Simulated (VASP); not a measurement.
**VASP 6.6.1 run: CsGeBr₃**

INCAR

```
IBRION = -1
EDIFF = 1E-7
PREC = Accurate
SIGMA = 0.02
LWAVE = .FALSE.
LREAL = .FALSE.
LCHARG = .FALSE.
ISMEAR = -1
ENCUT = 800
NBANDS = 30
METAGGA = RTPSS
NELM = 52
NSW = 0
LASPH = .TRUE.
ISIF = 2
```

KPOINTS

```
KPOINTS created by Atomic Simulation Environment
0
Gamma
4 4 4
0 0 0
```

POSCAR

```
Cs Ge Br
 1.0000000000000000
     3.8758336206895962    2.2377135842226736    3.3040937432112876
    -3.8758336206895962    2.2377135842226736    3.3040937432112876
     0.0000000000000000   -4.4754271684953473    3.3040937431774249
 Cs  Ge  Br
   1   1   3
Cartesian
 -0.0000000000000000 -0.0000000000001276  0.0252918946010652
  0.0000000000000001 -0.0000000000239119  4.7403811243158911
 -1.8782172591346169 -1.0843892401752597  3.4270566291998108
  0.0000000000000001  2.1687784802986574  3.4270566292162208
  1.8782172591346171 -1.0843892401752597  3.4270566291998108
```

The recommended PBE PAW datasets give the neutral cell 44 valence electrons.

Command

```
mpirun -np 1 vasp_std
```

Q: Predict the outcome of this run.

A: It converged. Results: gap between bands v and c on the k mesh 1.02 eV; least direct gap on the k mesh 1.02 eV; pressure 1.2 GPa; largest force 0.22 eV/Å. Band v is the last that the valence electrons fill when counted band by band, and c is the next.

OSZICAR

```
N       E                     dE             d eps       ncg     rms          rms(c)
DAV:   1     0.512569377644E+03    0.51257E+03   -0.24305E+04  1000   0.251E+03
DAV:   2     0.106348284354E+03   -0.40622E+03   -0.38718E+03   868   0.674E+02
DAV:   3     0.319878028340E+02   -0.74360E+02   -0.72966E+02  1002   0.196E+02
DAV:   4     0.277525941567E+02   -0.42352E+01   -0.42158E+01  1000   0.524E+01
DAV:   5     0.276686197030E+02   -0.83974E-01   -0.83924E-01  1030   0.796E+00    0.596E+00
DAV:   6     0.351093711402E+02    0.74408E+01   -0.11683E+01   908   0.420E+01    0.320E+00
DAV:   7     0.352561001371E+02    0.14673E+00   -0.37065E-01   968   0.430E+00    0.247E+00
DAV:   8     0.352224371242E+02   -0.33663E-01   -0.43976E-01   948   0.307E+00    0.893E-01
DAV:   9     0.352408611932E+02    0.18424E-01   -0.46802E-02   930   0.132E+00    0.471E-01
DAV:  10     0.352392087428E+02   -0.16525E-02   -0.19487E-02   884   0.684E-01    0.132E-01
DAV:  11     0.352385300463E+02   -0.67870E-03   -0.10705E-03   940   0.222E-01    0.104E-01
DAV:  12     0.352383203593E+02   -0.20969E-03   -0.35105E-04   876   0.144E-01    0.224E-02
DAV:  13     0.352382839617E+02   -0.36398E-04   -0.12008E-04   912   0.636E-02    0.352E-02
DAV:  14     0.352382813730E+02   -0.25887E-05   -0.18518E-05   916   0.360E-02    0.657E-03
DAV:  15     0.352382821101E+02    0.73709E-06   -0.42223E-06  1008   0.146E-02    0.355E-03
DAV:  16     0.352382809089E+02   -0.12013E-05   -0.13071E-06   874   0.687E-03    0.719E-04
DAV:  17     0.352382807222E+02   -0.18665E-06   -0.82857E-08   714   0.205E-03    0.280E-04
DAV:  18     0.352382805570E+02   -0.16521E-06   -0.89568E-08   682   0.196E-03    0.146E-04
DAV:  19     0.352382805576E+02    0.61118E-09   -0.28482E-09   552   0.491E-04
   1 F= 0.35238281E+02 E0= 0.35238281E+02  d E =-.140983E-11
```

Standard output (part)

```
POSCAR found type information on POSCAR CsGeBr
 POSCAR found :  3 types and       5 ions
 LDA part: xc-table for (None), standard interpolation
 POSCAR, INCAR and KPOINTS ok, starting setup
 WAVECAR not read
 entering main loop
```

On sound settings PBE gives a gap of 0.91 eV on its mesh and a pressure of 2.1 GPa for the intended cell.

Timing: the VASP run behind this (5 atoms in its input) took 9.7 min on one MPI rank of Intel Xeon Platinum 8488C. The host was shared with other jobs, which can slow a run.
